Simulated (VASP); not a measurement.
# Absorption of Li3BrO from time-dependent hybrids, part 5 of 5

Wanted: excitation energies of Li3BrO by functional. The cell has space group Pm-3m, a computed entry that need not be the common form of this compound. The start is a computed cell from the Materials Project.

VASP 6.6.1, plane waves and PAW; the level of theory is named at each step.

So far, lowest excitation (eV): step 5 (casida equation on LDA, time-dependent LDA, Casida form) 4.24; step 10 (casida equation on PBE-EpsX) 6.07.

### 13. Casida equation on PBE0

This step: time-dependent PBE0, Casida form; plane waves and PAW (Br, O, Li_sv) (VASP 6.6.1).

The Casida equation, in the Tamm-Dancoff approximation (ANTIRES = 0), couples the pairs by a local exchange-correlation kernel and by exact exchange, which attracts electron and hole.

INCAR reads:

```
SYSTEM = Li3BrO
PREC = Accurate
ENCUT = 530
ISMEAR = 0
SIGMA = 0.01
LREAL = .FALSE.
LHFCALC = .TRUE.
AEXX = 0.25
GGA = PE
LASPH = .TRUE.
NBANDS = 28
PRECFOCK = Fast
ALGO = TDHF
NBANDSO = 6
NBANDSV = 6
OMEGAMAX = 25
NEDOS = 1000
CSHIFT = 0.1
LWAVE = .FALSE.
LCHARG = .FALSE.
ANTIRES = 0
LFXC = .TRUE.
LADDER = .TRUE.
```

POSCAR reads:

```
Li3BrO
1.0
    3.9486430000      0.0000000000      0.0000000000
    0.0000000000      3.9486430000      0.0000000000
    0.0000000000      0.0000000000      3.9486430000
Br O Li
1 1 3
Direct
    0.5000000000      0.5000000000      0.5000000000
    0.0000000000      0.0000000000      0.0000000000
    0.5000000000      0.0000000000      0.0000000000
    0.0000000000      0.0000000000      0.5000000000
    0.0000000000      0.5000000000      0.0000000000
```

KPOINTS reads:

```
Automatic mesh
0
Gamma
4 4 4
0 0 0
```

Potentials, in the order of the species: Br, O and Li_sv (PBE family, release 64).

The run starts from files that an earlier step left in the folder.

The run is started by

```sh
$ mpirun -np 4 vasp_std
```

Log:

```text
[banner, memory and clock lines left out]
 LDA part: xc-table for (Slater+PW92), standard interpolation
 found WAVECAR, reading the header
 POSCAR, INCAR and KPOINTS ok, starting setup
 FFT: planning ... GRIDC
 FFT: planning ... GRID_SOFT
 FFT: planning ... GRID
 reading WAVECAR
 the WAVECAR file was read successfully
 initial charge from wavefunction
 available memory per node:     68.74 GB, setting MAXMEM to     70388

 The Fermi energy was updated, please check that it is located mid-gap
 values below the HOMO (VB) or above the LUMO (CB) will cause erroneous energies
 E-fermi :   3.9117

 Doing            0  frequencies on each core in blocks of            0
 parallelization over k-points
 Using distributed matrix
 Using distributed eigensolver
 allocating two-electron 4 orbital integral table    6    6    6    6
 BSE setting up matrix
 available memory per node:     68.69 GB, setting MAXMEM to     70334
 Calculate matrix elements of the BSE Hamiltonian:
 Workload is divided into blocks of two-electron 4 orbital integrals computed in
  parallel.
 Each block/integral has dimensions  of (   6,   6,   6,   6) orbitals
 Total number of blocks/integrals:                 2080
 Number of spins:                                     1
 Number of kpoints:                                  64
 Spin channel:                                        1
  Number of blocks of unoccupied bands:               1
  Number of blocks of occupied bands:                 1
 Number of rows/columns of blocks:                   64

                                                        Time (sec)
               Integrals                 Ranks       Real         CPU
  [         1 -        256/      2080]     4         0.39        0.00
  [       257 -        512/      2080]     4         0.78        0.00
  [       513 -        768/      2080]     4         1.14        0.00
  [       769 -       1024/      2080]     4         1.53        0.00
  [      1025 -       1280/      2080]     4         1.91        0.00
  [      1281 -       1536/      2080]     4         2.31        0.00
  [      1537 -       1792/      2080]     4         2.69        0.00
  [      1793 -       2048/      2080]     4         3.08        0.00
  [      2049 -       2080/      2080]     4         3.18        0.00

[... 5 parts as in an earlier step ...]
```

The job ended after 6.4 s (4 MPI ranks of Intel Xeon 6975P-C (Granite Rapids), shared host; peak memory 0.87 GiB).

Parts of OUTCAR (step 13):

```text
   NELECT =      22.0000    total number of electrons

 E-fermi :   3.9117

[... 8 parts as in an earlier step ...]

[... 2 further parts left out ...]
```

This step gave:

| Quantity | Value |
| --- | --- |
| lowest excitation | 5.946 eV |
| direct gap less the lowest excitation | 0.6687 eV |

The imaginary dielectric function, xx has structure finer than the step of the table below, so its rows give means over 1 eV, whole bins alone (the curve runs from 0 to 25 eV). Peaks (eV: height): 6.6: 3.83, 7.0: 6.00, 7.6: 11.9, 8.3: 10.2, 8.5: 8.19, 9.7: 3.62, 14.4: 8.34.

From 6 filled and 6 empty bands alone, without any pair above OMEGAMAX = 25 eV, so strength is missing wherever others contribute; lines are broadened by CSHIFT, which also makes the tail under the first line. The imaginary dielectric function, xx by photon energy; means over each step:

photon energy (eV), imaginary dielectric function, xx and a bar:
```
        1        0.0 
        2        0.0 
        3        0.0 
        4        0.0 
        5        0.1 
        6        1.0 #####
        7        3.8 ###################
        8        6.1 ##############################
        9        3.2 ################
       10        2.6 #############
       11        1.9 #########
       12        1.6 ########
       13        1.6 ########
       14        3.8 ##################
       15        0.7 ###
       16        0.1 #
       17        0.1 #
       18        0.0 
       19        0.0 
       20        0.0 
       21        0.0 
       22        0.0 
       23        0.0 
       24        0.0
```

Some of the lowest 40 states alone, with states under 2.5 meV apart joined, scaled to the strongest line shown. Lines of the exciton spectrum (strongest = 100):

| position (eV) | lines merged | oscillator strength |
| --- | --- | --- |
| 5.946 | 3 | 0.0 |
| 5.953 | 3 | 32 |
| 6.544 | 3 | 58 |
| 6.974 | 3 | 100 |
| 6.980 | 5 | 0.0 |
| 7.008 | 1 | 0.0 |
| 7.039 | 3 | 0.0 |
| 7.071 | 2 | 0.0 |
| 7.086 | 3 | 0.0 |
| 7.125 | 3 | 5.9 |
| 7.139 | 3 | 0.0 |
| 7.153 | 1 | 0.0 |
| 7.159 | 2 | 0.0 |
| 7.166 | 1 | 0.0 |
| 7.322 | 3 | 0.0 |

The lowest excitation lies at 5.946 eV, -669 meV against the direct gap of these orbitals. It is dark; the first state with over 2 % of the strongest strength among the lowest 40 lies at 5.953 eV. No second mesh in this session tests these energies, peaks and heights, and most of the distance from the gap can be the mesh's own exchange term.

### 14. Summary

This step: time-dependent LDA, PBE-EpsX, PBE0; plane waves and PAW (VASP 6.6.1).

Derived from the runs above.

Cost is wall time times ranks on a shared host, for this step alone, without the steps before it. Excitations by level:

| level | first excitation (eV) | cost (core minutes) |
| --- | --- | --- |
| Casida equation on LDA | 4.235 | 0.39 |
| Casida equation on PBE-EpsX | 6.069 | 0.67 |
| Casida equation on PBE0 | 5.946 | 0.43 |

### 15. Summary of results

```yaml
casida_equation_on_lda: lowest vertical excitation 4.235 eV; direct gap 4.235 eV
casida_equation_on_pbe_epsx: lowest vertical excitation 6.069 eV; direct gap 6.794 eV
casida_equation_on_pbe0: lowest vertical excitation 5.946 eV; direct gap 6.615 eV
```

**Reading.** Time-dependent PBE-EpsX puts the lowest vertical singlet excitation at 6.069 eV, 0.72 eV below the direct gap of 6.794 eV; the states within 10 meV of it carry 33 % of the strength of the strongest such group among the lowest 40 states. Time-dependent PBE0 puts the lowest vertical singlet excitation at 5.946 eV, 0.67 eV below the direct gap of 6.615 eV; the states within 10 meV of it carry 32 % of the strength of the strongest such group among the lowest 40 states. The LDA kernel binds nothing: its lowest excitation, 4.235 eV, sits at the direct gap of 4.235 eV. For the hybrids, on a mesh this coarse most of the distance from the gap can come from the q = 0 term of the exact exchange, which falls with the number of k points, so it doesn't show which functional binds an exciton. These are vertical excitations; an indirect gap can lie lower. The spectra were run on one mesh, so the distance from the gap isn't shown to be converged; coarse meshes tend to overstate it. Direct gaps by functional: 4.235 eV at LDA, 6.794 eV at PBE-EpsX and 6.615 eV at PBE0. Exact exchange widens them. Unscreened exchange converges slowly with the mesh, in the gaps as in the binding, and the two errors partly cancel in the excitation energy. Only the bands set by NBANDSO and NBANDSV form pairs, and any pair above OMEGAMAX = 25 eV is dropped, so the spectrum is that of this window; the window can cut degenerate bands. Spin-orbit coupling is left out; with Br in the cell it can split or shift band edges, by an amount that depends on which atoms form them and isn't tested here. The given cell is kept, although it stands at -3.1 GPa at LDA and ENCUT = 530 eV, which holds the mismatch of the given cell with this functional and any basis-set error; the relaxation of the atoms, at LDA and ENCUT = 650 eV, gave -3.3 GPa. Not tabulated here, as repeats of values shown or as unfit to read for their mesh, reference level or band range: gaps (empty bands, relaxation); eps2 curves (empty bands); eps1 curves and static values (Casida equation, empty bands); line lists of runs without attraction (Casida equation).

[Lines on the potential files, build, host, timing and source positions are cut from VASP's logs without a mark.]

[Logs are printed without paths, hosts, clocks, repeated set-up lines and the standing remarks that a program may print on its own settings, such as how far it seeks lower states.]

[Hosts, paths, dates, database ids (printed as entryN), source tags and the programs' standing remarks are cut or masked in the printed files.]

[Pressures printed for these runs are not shown converged in the cutoff: they can be off by several GPa and have the wrong sign.]

[In band tables of VASP the shares of atoms and orbitals are scaled to a sum of 1 inside the atoms' spheres.]
